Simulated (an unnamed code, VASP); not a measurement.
**Two plane-wave programs on B2AsN**

File INCAR:

```
  PREC = Accurate
  ENCUT = 520
  EDIFF = 1E-6
  ISMEAR = 0
  SIGMA = 0.1
  LREAL = F
  LASPH = T
  NELM = 100
  ALGO = Normal
  ISIF = 2
  LWAVE = F
  LCHARG = F
  GGA = PE
  NBANDS = 16
```

Contents of KPOINTS:

```
Automatic mesh
0
Gamma
  6 6 4
```

Contents of POSCAR:

```
B2AsN
1.0
    2.9930367627      0.0000000000      0.0000000000
    0.0000000000      2.9930367627      0.0000000000
    0.0000000000      0.0000000000      4.3705299690
B N As
2 1 1
Direct
    0.5000000000      0.0000000000      0.7336134469
    0.0000000000      0.5000000000      0.2663865531
    0.0000000000      0.0000000000      0.0000000000
    0.5000000000      0.5000000000      0.5000000000
```

Input for the unnamed code:

```yaml
crystal:
  lattice:
    - [2.9930367627, 0.0, 0.0]
    - [0.0, 2.9930367627, 0.0]
    - [0.0, 0.0, 4.370529969]
  atoms:
    - { symbol: B, position: [0.5, 0.0, 0.7336134469] }
    - { symbol: B, position: [0.0, 0.5, 0.2663865531] }
    - { symbol: "N", position: [0.0, 0.0, 0.0] }
    - { symbol: As, position: [0.5, 0.5, 0.5] }
basis:
  ecutwfc: 420
kpoints:
  mp_grid: { grid: [6, 6, 4] }
hamiltonian:
  xc: pbe
scf:
  occupations: { method: gaussian, width: 0.1 }
output:
  forces: true
  stress: true
  eigenvalues: true
```

Alike in both runs: task single point; functional PBE; k mesh 6 × 6 × 4; occupations gaussian, width 0.1 eV; no spin polarisation.

```csv
,VASP,unnamed code
version,VASP 6.6.1,unnamed code
potentials or method,"VASP PAW PBE potentials, release 64 (B, N, As)","scalar-relativistic, plane waves, PAW"
plane-wave cutoff (eV),520,420
valence electrons in the cell,16,26
```

VASP gave:

```
gap on the k mesh at the Fermi level (eV)       : none
pressure (GPa)                                  : 25.5
largest component of the traceless stress (GPa) : 19.67
rms of the force components (eV/Å)              : 3.685
```

Question: Estimate the unnamed code's values.

Answer: gap on the k mesh at the Fermi level (eV): none; pressure (GPa): 23.6; largest component of the traceless stress (GPa): 19.40; rms of the force components (eV/Å): 3.603.

Atom by atom the forces differ by 0.082 eV/Å (rms over components). A gap of «none» marks a metal or a gap that the smearing closes. The two sets of potentials don't hold the same shells in valence.

Caveats: so large a pressure means that the cell lies far from this level's equilibrium, or that cutoff or potentials fall short (VASP); forces of over 1 eV/Å show positions far from the minimum, so gaps and moduli don't describe the material at rest.

Run times:

|  | unnamed code | VASP |
| --- | --- | --- |
| wall time | 4.5 s | not given |
| run on | 1 thread | 1 core |
| processor | not recorded | Intel Xeon Platinum 8488C (Sapphire Rapids) |
| launch command | `dft run input.yaml --threads 1 --pin off --max-ram 1331MiB --backend cpu --events-out ev --progress --plain --runs-dir out` | `mpirun -np 1 vasp_std > vasp.out` |

Each time is that of a single run on a shared host, so it is rough. A run may also have computed things that aren't shown. The unnamed code was a development build.
